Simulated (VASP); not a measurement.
# CdBr under several levels and settings, part 2 of 3

Several runs on CdBr, each with its own level, job or cell. The cell is invented: other elements were put on sites of a known structure type. It may not be a known or stable phase. Left out of this account: 3 further runs (core levels: it ended without a result to show; density of states: its DOS was misread; orbitals: starting orbitals for a run that is left out).

VASP 6.6.1, plane waves and PAW; the level of theory is named at each step.

So far, pressure (GPa): step 2 (relaxation of the start cell) -0.0205.

## 3. Second relaxation

Level of this step: PBE; plane waves and PAW (Cd, Br); invented cell (VASP).

The basis stayed that of the start cell while the cell moved. A rerun from the cell reached resets it; the error of the finite cutoff stays. The mesh changes with the cell too.

The input, INCAR:

```
SYSTEM = CdBr
PREC = Accurate
ENCUT = 400
EDIFF = 1E-06
NELM = 100
ISMEAR = -1
SIGMA = 0.05
LREAL = .FALSE.
ALGO = Normal
GGA = PE
LORBIT = 11
LWAVE = .FALSE.
LCHARG = .FALSE.
IBRION = 2
NSW = 60
ISIF = 3
EDIFFG = -0.01
```

The input, POSCAR:

```
CdBr
1.0
    3.7781070879      0.0000000000      0.0000000000
    0.0000000000      3.7781070879      0.0000000000
    0.0000000000      0.0000000000      3.7439679470
Cd Br
1 1
Direct
    0.0000000000      0.0000000000      0.0000000000
    0.5000000000      0.5000000000      0.5000000000
```

The input, KPOINTS:

```
Automatic mesh
0
Gamma
6 6 6
0 0 0
```

Potentials, in the order of the species: Cd and Br (PBE family, release 64).

The run is started by

```
mpirun -np 1 vasp_std
```

Output:

```text
[... set-up lines as in an earlier step ...]
 entering main loop
       N       E                     dE             d eps       ncg     rms          rms(c)
DAV:   1     0.106751175371E+03    0.10675E+03   -0.80454E+03  1048   0.104E+03
DAV:   2     0.175584808212E+01   -0.10500E+03   -0.10070E+03  1230   0.281E+02
DAV:   3    -0.302288121446E+01   -0.47787E+01   -0.47543E+01  1155   0.616E+01
DAV:   4    -0.304523705816E+01   -0.22356E-01   -0.22351E-01  1220   0.412E+00
DAV:   5    -0.304534192244E+01   -0.10486E-03   -0.10486E-03  1170   0.271E-01    0.518E+00
DAV:   6    -0.282230348501E+01    0.22304E+00   -0.34165E-01  1300   0.647E+00    0.294E+00
DAV:   7    -0.280453340594E+01    0.17770E-01   -0.64071E-02  1100   0.206E+00    0.118E+00
DAV:   8    -0.280303958351E+01    0.14938E-02   -0.75828E-03  1115   0.114E+00    0.213E-01
DAV:   9    -0.280301191600E+01    0.27668E-04   -0.82242E-04  1205   0.328E-01    0.553E-02
DAV:  10    -0.280302885358E+01   -0.16938E-04   -0.73465E-05  1155   0.105E-01    0.381E-02
DAV:  11    -0.280303539548E+01   -0.65419E-05   -0.15896E-05  1130   0.498E-02    0.954E-03
DAV:  12    -0.280303561387E+01   -0.21839E-06   -0.55066E-07   734   0.703E-03
   1 F= -.28030356E+01 E0= -.27938552E+01  d E =-.280304E+01
 curvature:   0.00 expect dE= 0.000E+00 dE for cont linesearch  0.000E+00
 trial: gam= 0.00000 g(F)=  0.000E+00 g(S)=  0.105E-02 ort = 0.000E+00 (trialstep = 0.100E+01)
 search vector abs. value=  0.105E-02
 bond charge predicted
       N       E                     dE             d eps       ncg     rms          rms(c)
DAV:   1    -0.281704155825E+01   -0.14006E-01   -0.28973E-01  1045   0.643E+00    0.814E-01
DAV:   2    -0.280505683048E+01    0.11985E-01   -0.30507E-02  1080   0.232E+00    0.239E-01
DAV:   3    -0.280382964984E+01    0.12272E-02   -0.37307E-03  1065   0.627E-01    0.201E-01
DAV:   4    -0.280373378096E+01    0.95869E-04   -0.12688E-04  1075   0.113E-01    0.552E-02
DAV:   5    -0.280373052512E+01    0.32558E-05   -0.20781E-05  1150   0.493E-02    0.144E-02
DAV:   6    -0.280373144799E+01   -0.92287E-06   -0.22639E-06   835   0.195E-02
   2 F= -.28037314E+01 E0= -.27946105E+01  d E =-.695834E-03
[...]
3 F= -.28037510E+01 E0= -.27946864E+01  d E =-.715412E-03
[...]
4 F= -.28038004E+01 E0= -.27947127E+01  d E =-.764784E-03
[...]
5 F= -.28038007E+01 E0= -.27947049E+01  d E =-.765097E-03
[...]
6 F= -.28038017E+01 E0= -.27947091E+01  d E =-.766084E-03
[...]
7 F= -.28038013E+01 E0= -.27947110E+01  d E =-.765688E-03
[...]
8 F= -.28038340E+01 E0= -.27947247E+01  d E =-.327297E-04
 ZBRENT: can't locate minimum, use default step
 trial-energy change:   -0.000033  1 .order   -0.000033   -0.000037   -0.000029
 step:   4.3633(harm=  5.0127)  dis= 0.00000  next Energy=    -2.803887 (dE=-0.860E-04)
 bond charge predicted
       N       E                     dE             d eps       ncg     rms          rms(c)
DAV:   1    -0.280468937569E+01   -0.85557E-03   -0.53295E-02  1055   0.208E+00    0.156E-01
DAV:   2    -0.280416328058E+01    0.52610E-03   -0.31041E-04  1075   0.245E-01    0.901E-02
DAV:   3    -0.280388650143E+01    0.27678E-03   -0.31424E-04  1055   0.207E-01    0.222E-02
DAV:   4    -0.280388899777E+01   -0.24963E-05   -0.31115E-05  1055   0.662E-02    0.145E-02
DAV:   5    -0.280388896258E+01    0.35184E-07   -0.94007E-07   555   0.117E-02
   9 F= -.28038890E+01 E0= -.27947428E+01  d E =-.876608E-04
 curvature:  -2.53 expect dE=-0.214E-04 dE for cont linesearch -0.528E-05
 trial: gam=-0.08650 g(F)=  0.516E-64 g(S)=  0.844E-05 ort = 0.862E-05 (trialstep = 0.175E+01)
 search vector abs. value=  0.722E-05
 reached required accuracy - stopping structural energy minimisation
```

The job ended after 53 s (1 MPI rank of Intel Xeon Platinum 8488C (Sapphire Rapids), shared host; peak memory 0.16 GiB).

OUTCAR, selected parts (step 3):

```text
  LATTYP: Found a simple tetragonal cell.
 ALAT       =     3.7781070879
 C/A-ratio  =     0.9909639563

The static configuration has the point symmetry D_4h.

 Found     40 irreducible k-points:

   k-points           NKPTS =     40   k-points in BZ     NKDIM =     40   number of bands    NBANDS=     13

   dimension x,y,z NGX =    28 NGY =   28 NGZ =   24
   dimension x,y,z NGXF=    56 NGYF=   56 NGZF=   48

   ENCUT  =  400.0 eV  29.40 Ry    5.42 a.u.   6.16  6.16  6.11*2*pi/ulx,y,z

   NELECT =      19.0000    total number of electrons

 E-fermi :   2.3456

 k-point     1 :       0.0000    0.0000    0.0000
  band No.  band energies     occupation
    ...
      6      -5.8202      2.00000
      7      -0.5274      2.00000
      8      -0.5274      2.00000
      9      -0.5115      2.00000
     10      -0.5084      2.00000
     11       8.2357      0.00000
     12       8.2521      0.00000
     13      10.8307      0.00000

 k-point     2 :       0.1667    0.0000    0.0000
  band No.  band energies     occupation
    ...
      6      -5.8178      2.00000
      7      -2.0293      2.00000
      8      -0.3839      2.00000
      9      -0.3660      2.00000
     10       0.9350      2.00000
     11       7.8724      0.00000
     12       8.4245      0.00000
     13      10.1163      0.00000

  Total        0.0060998      0.0060998      0.0166023      0.0000000     -0.0000000      0.0000000
  in kB        0.1850927      0.1850927      0.5037780      0.0000000     -0.0000000      0.0000000
  external PRESSURE =       0.2913211 kB  Pullay stress =       0.0000000 kB

  energy-cutoff  :      400.00
  volume of cell :       52.80
      direct lattice vectors                 reciprocal lattice vectors
     3.754240893  0.000000000  0.000000000     0.266365433  0.000000000  0.000000000
     0.000000000  3.754240893 -0.000000000     0.000000000  0.266365433 -0.000000000
     0.000000000  0.000000000  3.746227228     0.000000000  0.000000000  0.266935223

 POSITION                                       TOTAL-FORCE (eV/Angst)
 -----------------------------------------------------------------------------------
      0.00000      0.00000     -0.00000         0.000000     -0.000000      0.000000
      1.87712      1.87712      1.87311         0.000000      0.000000      0.000000
 -----------------------------------------------------------------------------------
    total drift:                               -0.000000      0.000000      0.000000

  FREE ENERGIE OF THE ION-ELECTRON SYSTEM (eV)
  ---------------------------------------------------
  free  energy   TOTEN  =        -2.8038889626 eV

  energy  without entropy=       -2.7855966602  energy(sigma->0) =       -2.79474281

 total charge
# of ion       s       p       d       tot
------------------------------------------
    1        0.553   0.097   9.548  10.198
    2        1.629   3.151   0.020   4.800
--------------------------------------------------
tot          2.182   3.248   9.567  14.998

[... 2 parts as in an earlier step ...]

[... 7 further parts left out ...]
```

CONTCAR:

```
CdBr
   1.00000000000000
     3.7542408927747486    0.0000000000000000    0.0000000000000000
     0.0000000000000000    3.7542408927747486   -0.0000000000000000
     0.0000000000000000    0.0000000000000000    3.7462272275509281
  Cd              Br
     1     1
Direct
     0.0000000000000000    0.0000000000000000    0.0000000000000000
     0.5000000000000000    0.5000000000000000    0.5000000000000000
```

Step by step:

```
step  energy less that of the first step (eV)  largest force (eV/Å)  pressure (GPa)  volume (Å³)
   1                                   0.0000                0.0000           -0.35        53.44
   2                                  -0.0007                0.0000           -0.12        52.99
   3                                  -0.0007                0.0000            0.10        52.63
   4                                  -0.0008                0.0000            0.04        52.77
   5                                  -0.0008                0.0000            0.00        52.82
   6                                  -0.0008                0.0000            0.01        52.80
   7                                  -0.0008                0.0000            0.02        52.78
   8                                  -0.0008                0.0000            0.01        52.79
   9                                  -0.0009                0.0000            0.03        52.80
```

```
conventional cell, symmetrised  before  after  change
                         a (Å)   3.778  3.752  -0.7 %
                         b (Å)   3.778  3.752  -0.7 %
                         c (Å)   3.744  3.752  +0.2 %
              volume (Å³/atom)   26.72  26.40  -1.2 %
```

The relaxed structure:

```cif
data_structure
_symmetry_space_group_name_H-M 'P 1'
_symmetry_Int_Tables_number 1
_cell_length_a 3.7542
_cell_length_b 3.7542
_cell_length_c 3.7462
_cell_angle_alpha 90.000
_cell_angle_beta 90.000
_cell_angle_gamma 90.000
_cell_volume 52.80
loop_
_atom_site_label
_atom_site_type_symbol
_atom_site_fract_x
_atom_site_fract_y
_atom_site_fract_z
_atom_site_occupancy
Cd1 Cd 0.00000 0.00000 0.00000 1
Br2 Br 0.50000 0.50000 0.50000 1
```

Numbers from this step:

```yaml
irreducible_k_points: 40
free_energy_toten: -2.804 eV
energy_at_zero_smearing: -2.795 eV
fermi_energy: 2.346 eV
pressure: 0.02913 GPa
scf_cycles_over_all_ionic_steps: 51
```

It ends with forces that vanish by symmetry and a pressure of 0.03 GPa.

## 4. Reference run

A single point gives energy, forces and stress at these settings.

Edit INCAR of step 3 so:

```diff
@@ -13,5 +13,2 @@
 LCHARG = .FALSE.
-IBRION = 2
-NSW = 60
-ISIF = 3
-EDIFFG = -0.01
+ISIF = 2
```

The input, POSCAR:

```
CdBr
1.0
    3.7515696700      0.0000000000      0.0000000000
    0.0000000000      3.7515696700      0.0000000000
    0.0000000000      0.0000000000      3.7515696700
Cd Br
1 1
Direct
    0.0000000000      0.0000000000      0.0000000000
    0.5000000000      0.5000000000      0.5000000000
```

KPOINTS is that of step 3.

The relaxed cell was symmetrised before this step.

The run is started by

```
mpirun -np 1 vasp_std
```

Output:

```text
[... set-up lines as in an earlier step ...]
 entering main loop
       N       E                     dE             d eps       ncg     rms          rms(c)
DAV:   1     0.106301746509E+03    0.10630E+03   -0.81837E+03   528   0.105E+03
DAV:   2     0.145148513663E+01   -0.10485E+03   -0.10135E+03   615   0.285E+02
DAV:   3    -0.301775337777E+01   -0.44692E+01   -0.44446E+01   560   0.606E+01
DAV:   4    -0.303697903717E+01   -0.19226E-01   -0.19203E-01   605   0.402E+00
DAV:   5    -0.303706736480E+01   -0.88328E-04   -0.88324E-04   565   0.259E-01    0.532E+00
DAV:   6    -0.282076955904E+01    0.21630E+00   -0.33317E-01   664   0.648E+00    0.300E+00
DAV:   7    -0.280356329776E+01    0.17206E-01   -0.64434E-02   540   0.206E+00    0.120E+00
DAV:   8    -0.280214599592E+01    0.14173E-02   -0.75711E-03   550   0.115E+00    0.209E-01
DAV:   9    -0.280211628966E+01    0.29706E-04   -0.76051E-04   580   0.324E-01    0.571E-02
DAV:  10    -0.280213645369E+01   -0.20164E-04   -0.73419E-05   575   0.102E-01    0.370E-02
DAV:  11    -0.280214296078E+01   -0.65071E-05   -0.14642E-05   545   0.488E-02    0.894E-03
DAV:  12    -0.280214315410E+01   -0.19332E-06   -0.45281E-07   373   0.673E-03
   1 F= -.28021432E+01 E0= -.27929918E+01  d E =-.183027E-01
```

Run time: 5.8 s. Hardware: 1 MPI rank; peak memory 0.14 GiB.

Parts of OUTCAR (step 4):

```text
  LATTYP: Found a simple cubic cell.
 ALAT       =     3.7515696700

 Subroutine GETGRP returns: Found 48 space group operations
 (whereof 48 operations were pure point group operations)

The static configuration has the point symmetry O_h .

 Found     20 irreducible k-points:

   k-points           NKPTS =     20   k-points in BZ     NKDIM =     20   number of bands    NBANDS=     13

   dimension x,y,z NGX =    24 NGY =   24 NGZ =   24
   dimension x,y,z NGXF=    48 NGYF=   48 NGZF=   48

   ENCUT  =  400.0 eV  29.40 Ry    5.42 a.u.   6.12  6.12  6.12*2*pi/ulx,y,z

   NELECT =      19.0000    total number of electrons

 E-fermi :   2.3456

 k-point     1 :       0.0000    0.0000    0.0000
  band No.  band energies     occupation
    ...
      6      -5.8200      2.00000
      7      -0.5209      2.00000
      8      -0.5209      2.00000
      9      -0.5209      2.00000
     10      -0.5115      2.00000
     11       8.2440      0.00000
     12       8.2440      0.00000
     13      10.8396      0.00000

 k-point     2 :       0.1667    0.0000    0.0000
  band No.  band energies     occupation
    ...
      6      -5.8176      2.00000
      7      -2.0256      2.00000
      8      -0.3776      2.00000
      9      -0.3776      2.00000
     10       0.9352      2.00000
     11       7.8777      0.00000
     12       8.4209      0.00000
     13      10.1301      0.00000

  Total        0.0010762      0.0010762      0.0010762     -0.0000000      0.0000000     -0.0000000
  in kB        0.0326575      0.0326575      0.0326575     -0.0000000      0.0000000     -0.0000000
  external PRESSURE =       0.0326575 kB  Pullay stress =       0.0000000 kB

  energy-cutoff  :      400.00
  volume of cell :       52.80
      direct lattice vectors                 reciprocal lattice vectors
     3.751569670  0.000000000  0.000000000     0.266555092  0.000000000  0.000000000
     0.000000000  3.751569670  0.000000000     0.000000000  0.266555092  0.000000000
     0.000000000  0.000000000  3.751569670     0.000000000  0.000000000  0.266555092

 POSITION                                       TOTAL-FORCE (eV/Angst)
 -----------------------------------------------------------------------------------
      0.00000      0.00000      0.00000         0.000000      0.000000      0.000000
      1.87578      1.87578      1.87578         0.000000      0.000000      0.000000
 -----------------------------------------------------------------------------------
    total drift:                                0.000000      0.000000     -0.000000

  FREE ENERGIE OF THE ION-ELECTRON SYSTEM (eV)
  ---------------------------------------------------
  free  energy   TOTEN  =        -2.8021431541 eV

  energy  without entropy=       -2.7838404642  energy(sigma->0) =       -2.79299181

 total charge
# of ion       s       p       d       tot
------------------------------------------
    1        0.553   0.097   9.547  10.197
    2        1.629   3.151   0.020   4.800
--------------------------------------------------
tot          2.182   3.248   9.567  14.997

[... 7 further parts left out ...]
```

Numbers from this step:

| Property | Result |
| --- | --- |
| SCF cycles | 12 |
| irreducible k-points | 20 |
| symmetry operations | 48 |
| free energy (TOTEN) | -2.802 eV |
| energy at zero smearing | -2.793 eV |
| pressure | 0.003266 GPa |

The pressure is 0.00 GPa and the largest force 0.000 eV/Å.

## 5. Self-consistent run (PBEsol, atoms displaced), changed input

This step: PBEsol, spin-polarised from a ferromagnetic start; plane waves and PAW (Cd, Br); invented cell (VASP 6.6.1).

A single point gives energy, forces and stress at these settings. PBEsol restores the gradient expansion of exchange and is tuned for the cells of solids. Some settings are moved from the usual, to see what they do.

The input, INCAR:

```
SYSTEM = CdBr
PREC = Accurate
ENCUT = 400
EDIFF = 1E-06
NELM = 100
ISMEAR = 1
SIGMA = 0.1
LREAL = .FALSE.
ALGO = VeryFast
GGA = PS
ISPIN = 2
MAGMOM = 0.5 0
LORBIT = 11
LWAVE = .FALSE.
LCHARG = .FALSE.
ISIF = 2
ISYM = 3
```

The input, POSCAR:

```
CdBr
1.0
    3.7515696700      0.0000000000      0.0000000000
    0.0000000000      3.7515696700      0.0000000000
    0.0000000000      0.0000000000      3.7515696700
Cd Br
1 1
Direct
   -0.0077030000     -0.0078920000     -0.0015210000
    0.5003420000      0.4960110000      0.5064770000
```

KPOINTS is that of step 4.

The run is started by

```
mpirun -np 1 vasp_std
```

Output:

```text
[banner, memory and clock lines left out]
running    1 mpi-ranks, on    1 nodes
[...]
|                                                                             |
|               ----> ADVICE to this user running VASP <----                  |
|                                                                             |
|     You enforced a specific xc type in the INCAR file but a different       |
|     [... a line on the potential file left out ...]
|     I HOPE YOU KNOW WHAT YOU ARE DOING!                                     |
|                                                                             |

 LDA part: xc-table for (Slater+PW92), standard interpolation
 POSCAR, INCAR and KPOINTS ok, starting setup
[...]
entering main loop
       N       E                     dE             d eps       ncg     rms          rms(c)
RMM:   1     0.202657390563E+03    0.20266E+03   -0.56536E+03  2912   0.902E+02
RMM:   2     0.462799594954E+02   -0.15638E+03   -0.16104E+03  2912   0.260E+02
RMM:   3     0.714089732985E+01   -0.39139E+02   -0.39629E+02  2912   0.124E+02
RMM:   4    -0.142119280505E+01   -0.85621E+01   -0.75235E+01  2912   0.575E+01
[...]
RMM:  10    -0.356427351803E+01   -0.72164E-03   -0.68221E-03  6911   0.325E-01
RMM:  11    -0.356435805509E+01   -0.84537E-04   -0.81607E-04  6912   0.129E-01
RMM:  12    -0.356438563060E+01   -0.27576E-04   -0.27329E-04  6738   0.581E-02 -----------------------------------------------------------------------------
|                     _     ____    _    _    _____     _                     |
|                    | |   |  _ \  | |  | |  / ____|   | |                    |
|                    | |   | |_) | | |  | | | |  __    | |                    |
|                    |_|   |  _ <  | |  | | | | |_ |   |_|                    |
|                     _    | |_) | | |__| | | |__| |    _                     |
|                    (_)   |____/   \____/   \_____|   (_)                    |
|                                                                             |
|                                                                             |
|     internal error in CHECK_FULL_KPOINTS: KPOINTS_FULL not properly         |
|     initialised                                                             |
|                                                                             |
|     If you are not a developer, you should not encounter this problem.      |
|     Please submit a bug report.                                             |
|                                                                             |

1
```

It took 25 s on 1 MPI rank.

The run ended with an error.

VASP's message: “internal error in CHECK_FULL_KPOINTS: KPOINTS_FULL not properly initialised”. No number of this run is used.

ISYM = 3 is meant for hybrids and fails here together with this job; the default ISYM avoids it.

(Continued in part 3 of 3.)

[Lines on the potential files, build, host, timing and source positions are cut from VASP's logs without a mark.]

[Logs are printed without paths, hosts, clocks, repeated set-up lines and the standing remarks that a program may print on its own settings, such as how far it seeks lower states.]

[Hosts, paths, dates, database ids (printed as entryN), source tags and the programs' standing remarks are cut or masked in the printed files.]

[A measured line is paired with the nearest computed mode of its activity, which favours agreement.]

[In band tables of VASP the shares of atoms and orbitals are scaled to a sum of 1 inside the atoms' spheres.]
